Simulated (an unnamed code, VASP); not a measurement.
# GaAs in two plane-wave programs

One calculation is typed for both programs; each brings its own data sets and cutoff. How far apart do they land?

Main program and level: unnamed code; plane waves, with VASP 6.6.1 beside it; zone-centre phonons at PBEsol and relaxation of cell and atoms at PBEsol with D3(BJ).

### 1. The starting structure

It takes space group F-43m (No. 216, cubic). The conventional cell has a = 5.661 Å, b = 5.661 Å, c = 5.661 Å, α = 90.00°, β = 90.00°, γ = 90.00°. Nearest to As lie 4 Ga at 2.45 Å. Ga has 4 As at 2.45 Å nearest. Farther neighbours are not listed.

Structure file:

```cif
data_structure
_symmetry_space_group_name_H-M 'F-43m'
_symmetry_Int_Tables_number 216
_cell_length_a 5.6610
_cell_length_b 5.6610
_cell_length_c 5.6610
_cell_angle_alpha 90.000
_cell_angle_beta 90.000
_cell_angle_gamma 90.000
_cell_volume 181.42
loop_
_atom_site_label
_atom_site_type_symbol
_atom_site_symmetry_multiplicity
_atom_site_Wyckoff_symbol
_atom_site_fract_x
_atom_site_fract_y
_atom_site_fract_z
_atom_site_occupancy
As1 As 4 c 0.25000 0.25000 0.25000 1
Ga1 Ga 4 a 0.00000 0.00000 0.00000 1
```

### 2. VASP: zone-centre phonons, PBEsol

Second derivatives magnify differences that forces hide, and they need a tight electronic threshold.

Lines of VASP's logs that name or quote its potential files are left out.

Input file INCAR:

```
SYSTEM = GaAs
PREC = Accurate
ENCUT = 450
EDIFF = 1E-08
NELM = 100
ISMEAR = 0
SIGMA = 0.03
LREAL = .FALSE.
ALGO = Normal
GGA = PS
NBANDS = 15
LORBIT = 11
LWAVE = .FALSE.
LCHARG = .FALSE.
KPAR = 8
IBRION = 8
LEPSILON = .TRUE.
LPEAD = .TRUE.
ISIF = 2
```

Input file POSCAR:

```
GaAs
1.0
    0.0000000000      2.8305139168      2.8305139168
    2.8305139168      0.0000000000      2.8305139168
    2.8305139168      2.8305139168      0.0000000000
As Ga
1 1
Direct
    0.7500000000      0.7500000000      0.7500000000
    0.0000000000      0.0000000000      0.0000000000
```

Input file KPOINTS:

```
Automatic mesh
0
Gamma
10 10 10
0 0 0
```

The projector-augmented-wave data sets are As and Ga_d (PBE family, release 64).

Launch:

```
$ mpirun -np 8 vasp_std
```

Numbers of over 12 decimals in the logs are rounded to 6 here.

Output:

```text
[banner, memory and clock lines left out]
running    8 mpi-ranks, on    1 nodes
 distrk:  each k-point on    1 cores,    8 groups
 distr:  one band on    1 cores,    1 groups

 POSCAR found type information on POSCAR AsGa
 POSCAR found :  2 types and       2 ions
|                                                                             |
|           W    W    AA    RRRRR   N    N  II  N    N   GGGG   !!!           |
|           W    W   A  A   R    R  NN   N  II  NN   N  G    G  !!!           |
|           W    W  A    A  R    R  N N  N  II  N N  N  G       !!!           |
|           W WW W  AAAAAA  RRRRR   N  N N  II  N  N N  G  GGG   !            |
|           WW  WW  A    A  R   R   N   NN  II  N   NN  G    G                |
|           W    W  A    A  R    R  N    N  II  N    N   GGGG   !!!           |
|                                                                             |
|     For optimal performance we recommend to set                             |
|       NCORE = 2 up to number-of-cores-per-socket                            |
|     NCORE specifies how many cores store one orbital (NPAR=cpu/NCORE).      |
|     This setting can greatly improve the performance of VASP for DFT.       |
|     The default, NCORE=1 might be grossly inefficient on modern             |
|     multi-core architectures or massively parallel machines. Do your        |
|     Unfortunately you need to use the default for GW and RPA                |
|     calculations (for HF NCORE is supported but not extensively tested      |
|     yet).                                                                   |
|                                                                             |

|                                                                             |
|               ----> ADVICE to this user running VASP <----                  |
|                                                                             |
|     You enforced a specific xc type in the INCAR file but a different       |
|     [... a line on the potential file left out ...]
|     I HOPE YOU KNOW WHAT YOU ARE DOING!                                     |
|                                                                             |

 LDA part: xc-table for (Slater+PW92), standard interpolation
 POSCAR, INCAR and KPOINTS ok, starting setup
 FFT: planning ... GRIDC
 FFT: planning ... GRID_SOFT
 FFT: planning ... GRID
 WAVECAR not read
 entering main loop
       N       E                     dE             d eps       ncg     rms          rms(c)
DAV:   1     0.783917444820E+02    0.78392E+02   -0.84679E+03  1450   0.152E+03
DAV:   2    -0.309463787624E+01   -0.81486E+02   -0.78167E+02  1571   0.301E+02
DAV:   3    -0.919711720579E+01   -0.61025E+01   -0.60789E+01  1760   0.665E+01
DAV:   4    -0.928780170469E+01   -0.90684E-01   -0.90667E-01  1650   0.916E+00
DAV:   5    -0.928909632709E+01   -0.12946E-02   -0.12946E-02  1851   0.995E-01    0.292E+00
DAV:   6    -0.912323568915E+01    0.16586E+00   -0.23756E-01  2162   0.968E+00    0.172E+00
DAV:   7    -0.909192667923E+01    0.31309E-01   -0.60297E-02  2087   0.214E+00    0.537E-01
DAV:   8    -0.909008981813E+01    0.18369E-02   -0.93535E-03  1809   0.117E+00    0.101E-01
DAV:   9    -0.909024992723E+01   -0.16011E-03   -0.70250E-04  1748   0.347E-01    0.427E-02
DAV:  10    -0.909028044312E+01   -0.30516E-04   -0.52167E-05  2059   0.723E-02    0.229E-02
DAV:  11    -0.909030096793E+01   -0.20525E-04   -0.24479E-05  1536   0.519E-02    0.240E-03
DAV:  12    -0.909030100172E+01   -0.33790E-07   -0.86804E-07  1883   0.145E-02    0.166E-03
DAV:  13    -0.909030103394E+01   -0.32220E-07   -0.19798E-07  1711   0.339E-03    0.573E-04
DAV:  14    -0.909030103223E+01    0.17080E-08   -0.38299E-09  1419   0.476E-04
   1 F= -.90903010E+01 E0= -.90903010E+01  d E =-.153672E-20
 Linear response reoptimize wavefunctions to high precision
DAV:   1    -0.909030105041E+01   -0.18178E-07   -0.85865E-10  1244   0.349E-04
DAV:   2    -0.909030105042E+01   -0.12733E-10   -0.11453E-10   971   0.989E-05
 Linear response to external field (no local field effect), progress :
  Direction:   1
       N       E                     dE             d eps       ncg     rms          rms(c)
RMM:   1    -0.207695421001E+00   -0.20770E+00    0.76013E+00   941   0.885E+00
RMM:   2    -0.202600150195E+01   -0.18183E+01   -0.63136E-03  1250   0.196E+00
RMM:   3    -0.204082343005E+01   -0.14822E-01   -0.31120E-02  1496   0.578E-01
RMM:   4    -0.204120526228E+01   -0.38183E-03   -0.88285E-04  1486   0.126E-01
RMM:   5    -0.204121340903E+01   -0.81467E-05   -0.54172E-05  1459   0.368E-02
[...]
Direction:   2
       N       E                     dE             d eps       ncg     rms          rms(c)
RMM:   1    -0.240467831652E+00   -0.24047E+00    0.78855E+00   951   0.893E+00
RMM:   2    -0.214772092791E+01   -0.19073E+01   -0.50858E-02  1272   0.202E+00
RMM:   3    -0.216091000909E+01   -0.13189E-01   -0.34586E-02  1491   0.587E-01
RMM:   4    -0.216123568336E+01   -0.32567E-03   -0.69566E-04  1489   0.116E-01
RMM:   5    -0.216124463713E+01   -0.89538E-05   -0.47338E-05  1455   0.335E-02
RMM:   6    -0.216124457360E+01    0.63530E-07   -0.34316E-06  1492   0.109E-02
RMM:   7    -0.216124486801E+01   -0.29441E-06   -0.14370E-06  1463   0.347E-03
[...]
change of polarisation eV/A/(eV/A) component  1 :     3.242     1.000     0.496
 dielectric tensor                  component  1 :    13.933     3.990     1.979
 Linear response to external field, progress :
  Direction:   2
       N       E                     dE             d eps       ncg     rms          rms(c)
RMM:   1    -0.209260960116E+00   -0.20926E+00    0.58990E+00  3477   0.796E+00
RMM:   2    -0.169069874655E+01   -0.14814E+01   -0.40922E-02  4575   0.182E+00    0.165E+00
RMM:   3    -0.166081994190E+01    0.29879E-01   -0.33743E-02 10241   0.104E+00    0.981E-01
RMM:   4    -0.172174769840E+01   -0.60928E-01   -0.38988E-02 11523   0.116E+00    0.128E-01
RMM:   5    -0.172701806529E+01   -0.52704E-02   -0.18919E-03  9604   0.277E-01    0.362E-02
RMM:   6    -0.173358644061E+01   -0.65684E-02   -0.26847E-04 10753   0.102E-01    0.204E-02
RMM:   7    -0.173369697628E+01   -0.11054E-03   -0.49730E-05  9908   0.378E-02    0.287E-03
RMM:   8    -0.173418066340E+01   -0.48369E-03   -0.40439E-06 10966   0.117E-02    0.884E-04
RMM:   9    -0.173414119198E+01    0.39471E-04    0.81502E-07 10732   0.389E-03    0.407E-04
RMM:  10    -0.173412100313E+01    0.20189E-04   -0.46320E-07 10872   0.130E-03    0.112E-04
RMM:  11    -0.173411652798E+01    0.44751E-05    0.34926E-07 10737   0.516E-04    0.272E-05
RMM:  12    -0.173411441748E+01    0.21105E-05    0.31954E-07  8889   0.205E-04    0.668E-06
 change of polarisation eV/A/(eV/A) component  2 :     0.936     3.242     0.463
 dielectric tensor                  component  2 :     3.735    13.933     1.846
 Linear response to external field, progress :
  Direction:   3
       N       E                     dE             d eps       ncg     rms          rms(c)
RMM:   1    -0.207090726347E+00   -0.20709E+00    0.59207E+00  3474   0.796E+00
RMM:   2    -0.169059842803E+01   -0.14835E+01   -0.41542E-02  4573   0.182E+00    0.165E+00
RMM:   3    -0.166082645624E+01    0.29772E-01   -0.33780E-02 10241   0.104E+00    0.981E-01
RMM:   4    -0.172179646087E+01   -0.60970E-01   -0.39138E-02 11525   0.116E+00    0.128E-01
RMM:   5    -0.172698522551E+01   -0.51888E-02   -0.18316E-03  9596   0.277E-01    0.363E-02
RMM:   6    -0.173358585436E+01   -0.66006E-02   -0.27658E-04 10748   0.102E-01    0.204E-02
RMM:   7    -0.173369619100E+01   -0.11034E-03   -0.56555E-05  9905   0.379E-02    0.285E-03
RMM:   8    -0.173417640970E+01   -0.48022E-03   -0.65629E-06 10976   0.117E-02    0.867E-04
RMM:   9    -0.173414242000E+01    0.33990E-04    0.24345E-07 10754   0.388E-03    0.414E-04
RMM:  10    -0.173412024384E+01    0.22176E-04   -0.10208E-06 10851   0.132E-03    0.106E-04
RMM:  11    -0.173411673880E+01    0.35050E-05    0.21993E-07 10745   0.527E-04    0.316E-05
RMM:  12    -0.173411434269E+01    0.23961E-05   -0.41778E-09  9110   0.211E-04    0.666E-06
 change of polarisation eV/A/(eV/A) component  3 :     0.765     0.731     3.242
 dielectric tensor                  component  3 :     3.051     2.917    13.933
 Linear response DOF=           2
 Linear response progress:
  Degree of freedom:   1/  2
       N       E                     dE             d eps       ncg     rms          rms(c)
RMM:   1    -0.440262022460E-01   -0.44026E-01    0.64742E-02 11244   0.150E+00
RMM:   2    -0.434524919142E-01    0.57371E-03   -0.41400E-03  9145   0.386E-01    0.807E-02
RMM:   3    -0.434323674341E-01    0.20124E-04   -0.35929E-04 10273   0.121E-01    0.451E-02
RMM:   4    -0.436338117348E-01   -0.20144E-03   -0.90281E-05 10197   0.532E-02    0.410E-03
RMM:   5    -0.436370336205E-01   -0.32219E-05   -0.98301E-06 10611   0.159E-02    0.230E-03
RMM:   6    -0.436251274335E-01    0.11906E-04   -0.58736E-07 10226   0.491E-03    0.613E-04
RMM:   7    -0.436243987453E-01    0.72869E-06   -0.13234E-07 10427   0.172E-03    0.232E-04
RMM:   8    -0.436236509084E-01    0.74784E-06   -0.36885E-07 10057   0.697E-04    0.424E-05
RMM:   9    -0.436236008586E-01    0.50050E-07   -0.36291E-07 10477   0.246E-04    0.110E-05
RMM:  10    -0.436235585770E-01    0.42282E-07   -0.44329E-07 10295   0.977E-05    0.346E-06
RMM:  11    -0.436235622384E-01   -0.36614E-08   -0.43108E-07 10273   0.407E-05    0.104E-06
RMM:  12    -0.436235611972E-01    0.10412E-08   -0.43732E-07  9727   0.208E-05    0.481E-07
RMM:  13    -0.436235593237E-01    0.18735E-08   -0.43764E-07  6581   0.121E-05    0.392E-07
RMM:  14    -0.436235566146E-01    0.27092E-08   -0.43773E-07  5962   0.907E-06    0.595E-08
 first order change of Fermi-energy   0.82110E-01
 force on displaced ion       1 direction 1 :  -9.169   0.000   0.000
 Born effective charge ion    1 direction 1 :  -2.112   0.000   0.000
 Linear response progress:
  Degree of freedom:   2/  2
       N       E                     dE             d eps       ncg     rms          rms(c)
RMM:   1    -0.165090750518E+00   -0.16509E+00    0.73887E-02  6500   0.801E+00
RMM:   2    -0.163610984492E+00    0.14798E-02   -0.24672E-02  9770   0.133E+00    0.426E-02
RMM:   3    -0.163851750540E+00   -0.24077E-03   -0.33131E-03 10212   0.384E-01    0.276E-02
RMM:   4    -0.163618484379E+00    0.23327E-03   -0.13224E-03 10818   0.162E-01    0.756E-03
RMM:   5    -0.163615727164E+00    0.27572E-05   -0.99923E-05 10710   0.404E-02    0.370E-03
RMM:   6    -0.163615726853E+00    0.31069E-09   -0.37110E-05 10467   0.150E-02    0.386E-04
RMM:   7    -0.163611310913E+00    0.44159E-05   -0.23657E-06 10608   0.628E-03    0.252E-04
RMM:   8    -0.163613001116E+00   -0.16902E-05   -0.76898E-06 10358   0.265E-03    0.533E-05
RMM:   9    -0.163612740187E+00    0.26093E-06   -0.13334E-06 10640   0.117E-03    0.208E-05
RMM:  10    -0.163612818537E+00   -0.78350E-07   -0.10790E-06 10628   0.528E-04    0.747E-06
RMM:  11    -0.163612672365E+00    0.14617E-06   -0.25207E-07 10378   0.249E-04    0.260E-06
RMM:  12    -0.163612729699E+00   -0.57334E-07   -0.76116E-07 10646   0.126E-04    0.214E-06
RMM:  13    -0.163612688975E+00    0.40723E-07   -0.17997E-07 10696   0.684E-05    0.107E-06
RMM:  14    -0.163612700761E+00   -0.11786E-07   -0.18683E-07 10796   0.420E-05    0.273E-07
RMM:  15    -0.163612693816E+00    0.69447E-08   -0.14102E-07  9350   0.281E-05    0.242E-07
RMM:  16    -0.163612686023E+00    0.77933E-08   -0.54199E-08  7796   0.224E-05    0.323E-08
 first order change of Fermi-energy  -0.83689E-01
 force on displaced ion       2 direction 1 :  -9.125  -0.000  -0.000
 Born effective charge ion    2 direction 1 :   2.111   0.000   0.000
 Born effective charges drift removed
 Linear response finished
```

OUTCAR, selected parts (step 2):

```text
ion  position               nearest neighbor table
   1  0.750  0.750  0.750-   2 2.45   2 2.45   2 2.45   2 2.45
   2  0.000  0.000  0.000-   1 2.45   1 2.45   1 2.45   1 2.45

  LATTYP: Found a face centered cubic cell.
 ALAT       =     5.6610278336

 Subroutine GETGRP returns: Found 24 space group operations
 (whereof 24 operations were pure point group operations)

The static configuration has the point symmetry T_d .

 Found     47 irreducible k-points:

   k-points           NKPTS =     47   k-points in BZ     NKDIM =     47   number of bands    NBANDS=     15

   dimension x,y,z NGX =    28 NGY =   28 NGZ =   28
   dimension x,y,z NGXF=    56 NGYF=   56 NGZF=   56

   ENCUT  =  450.0 eV  33.07 Ry    5.75 a.u.   6.92  6.92  6.92*2*pi/ulx,y,z

   NELECT =      18.0000    total number of electrons

 k-points in reciprocal lattice and weights: Automatic mesh
   0.00000000  0.00000000  0.00000000       0.001
   0.10000000  0.00000000  0.00000000       0.008
   0.20000000  0.00000000  0.00000000       0.008
   0.30000000  0.00000000  0.00000000       0.008
   0.40000000  0.00000000  0.00000000       0.008
   0.50000000  0.00000000  0.00000000       0.004
   0.10000000  0.10000000  0.00000000       0.006
   0.20000000  0.10000000  0.00000000       0.024
   0.30000000  0.10000000  0.00000000       0.024
[...]
-0.30000000  0.40000000  0.20000000       0.024
  -0.30000000  0.50000000  0.20000000       0.012

 average (electrostatic) potential at core
       1 -50.2491       2 -66.2573

  Total        0.0003240      0.0003240      0.0003240      0.0000000     -0.0000000      0.0000000
  in kB        0.0114450      0.0114450      0.0114450      0.0000000     -0.0000000      0.0000000
  external PRESSURE =       0.0114450 kB  Pullay stress =       0.0000000 kB

  energy-cutoff  :      450.00
  volume of cell :       45.36
      direct lattice vectors                 reciprocal lattice vectors
     0.000000000  2.830513917  2.830513917    -0.176646367  0.176646367  0.176646367
     2.830513917  0.000000000  2.830513917     0.176646367 -0.176646367  0.176646367
     2.830513917  2.830513917  0.000000000     0.176646367  0.176646367 -0.176646367

 POSITION                                       TOTAL-FORCE (eV/Angst)
 -----------------------------------------------------------------------------------
      4.24577      4.24577      4.24577        -0.000000     -0.000000     -0.000000
      0.00000      0.00000      0.00000         0.000000      0.000000      0.000000
 -----------------------------------------------------------------------------------
    total drift:                               -0.000001     -0.000001     -0.000000

 MACROSCOPIC STATIC DIELECTRIC TENSOR (including local field effects in DFT)
 ------------------------------------------------------
          13.932861    -0.000000     0.000000
           0.000000    13.932861    -0.000000
          -0.000000     0.000000    13.932861
 ------------------------------------------------------

 PIEZOELECTRIC TENSOR (including local field effects)  for field in x, y, z        (C/m^2)
          XX          YY          ZZ          XY          YZ          ZX
  --------------------------------------------------------------------------------
  x    -0.00000     0.00000     0.00000     0.00000     0.82303     0.00000
  y     0.00000     0.00000     0.00000     0.00000     0.00000     0.82303
  z     0.00000     0.00000     0.00000     0.82303     0.00000     0.00000

 BORN EFFECTIVE CHARGES (including local field effects) (in |e|, cummulative output)
 ---------------------------------------------------------------------------------
 ion    1
    1    -2.11611     0.00000     0.00000
    2    -0.00000    -2.11611     0.00000
    3     0.00000    -0.00000    -2.11611
 ion    2
    1     2.11611    -0.00000    -0.00000
    2     0.00000     2.11611     0.00000
    3    -0.00000     0.00000     2.11611

 Eigenvectors and eigenvalues of the dynamical matrix
 ----------------------------------------------------

   1 f  =    7.867359 THz    49.432072 2PiTHz  262.426836 cm-1    32.536766 meV
             X         Y         Z           dx          dy          dz
      4.245771  4.245771  4.245771     0.000000    0.695152    0.000000
      0.000000  0.000000  0.000000     0.000000   -0.718863    0.000000

   2 f  =    7.867359 THz    49.432072 2PiTHz  262.426836 cm-1    32.536766 meV
             X         Y         Z           dx          dy          dz
      4.245771  4.245771  4.245771    -0.695152    0.000000    0.000000
      0.000000  0.000000  0.000000     0.718863    0.000000    0.000000

   3 f  =    7.867359 THz    49.432072 2PiTHz  262.426836 cm-1    32.536766 meV
             X         Y         Z           dx          dy          dz
      4.245771  4.245771  4.245771     0.000000    0.000000   -0.695152
      0.000000  0.000000  0.000000     0.000000    0.000000    0.718863

   4 f/i=    0.009504 THz     0.059718 2PiTHz    0.317031 cm-1     0.039307 meV
             X         Y         Z           dx          dy          dz
      4.245771  4.245771  4.245771     0.718863    0.000000    0.000000
      0.000000  0.000000  0.000000     0.695152    0.000000    0.000000

   5 f/i=    0.009504 THz     0.059718 2PiTHz    0.317031 cm-1     0.039307 meV
             X         Y         Z           dx          dy          dz
      4.245771  4.245771  4.245771     0.000000   -0.718863    0.000000
      0.000000  0.000000  0.000000     0.000000   -0.695152    0.000000

   6 f/i=    0.009504 THz     0.059718 2PiTHz    0.317031 cm-1     0.039307 meV
             X         Y         Z           dx          dy          dz
      4.245771  4.245771  4.245771     0.000000    0.000000    0.718863
      0.000000  0.000000  0.000000     0.000000    0.000000    0.695152

 MACROSCOPIC STATIC DIELECTRIC TENSOR IONIC CONTRIBUTION
 ------------------------------------------------------
           1.953173     0.000000     0.000000
           0.000000     1.953173    -0.000000
           0.000000    -0.000000     1.953173
 ------------------------------------------------------

 ELASTIC MODULI CONTR FROM IONIC RELAXATION (kBar)
 Direction    XX          YY          ZZ          XY          YZ          ZX
 --------------------------------------------------------------------------------
 XX          -0.0000     -0.0000     -0.0000      0.0000      0.0000     -0.0000
 YY          -0.0000     -0.0000     -0.0000      0.0000      0.0000     -0.0000
 ZZ          -0.0000     -0.0000     -0.0000     -0.0000      0.0000     -0.0000
 XY           0.0000      0.0000     -0.0000   -182.2480     -0.0000     -0.0000
 YZ           0.0000      0.0000      0.0000     -0.0000   -182.2480     -0.0000
 ZX          -0.0000     -0.0000     -0.0000     -0.0000     -0.0000   -182.2480
 --------------------------------------------------------------------------------

 PIEZOELECTRIC TENSOR IONIC CONTR  for field in x, y, z        (C/m^2)
          XX          YY          ZZ          XY          YZ          ZX
  --------------------------------------------------------------------------------
  x     0.00000     0.00000     0.00000    -0.00000    -0.56140    -0.00000
  y    -0.00000    -0.00000    -0.00000    -0.00000    -0.00000    -0.56140
  z     0.00000     0.00000    -0.00000    -0.56140    -0.00000     0.00000
```

With a direct gap this small, the dielectric response converges slowly with the mesh, so tensor and charges are uncertain; a mesh that holds the point of the least gap tends to give too large a tensor.

(Continued in part 2 of 2.)

[Lines on the potential files, build, host, timing and source positions are cut from VASP's logs without a mark.]

[Logs are printed without paths, hosts, clocks, repeated set-up lines and the standing remarks that a program may print on its own settings, such as how far it seeks lower states.]

[Hosts, paths, dates, database ids (printed as entryN), source tags and the programs' standing remarks are cut or masked in the printed files.]
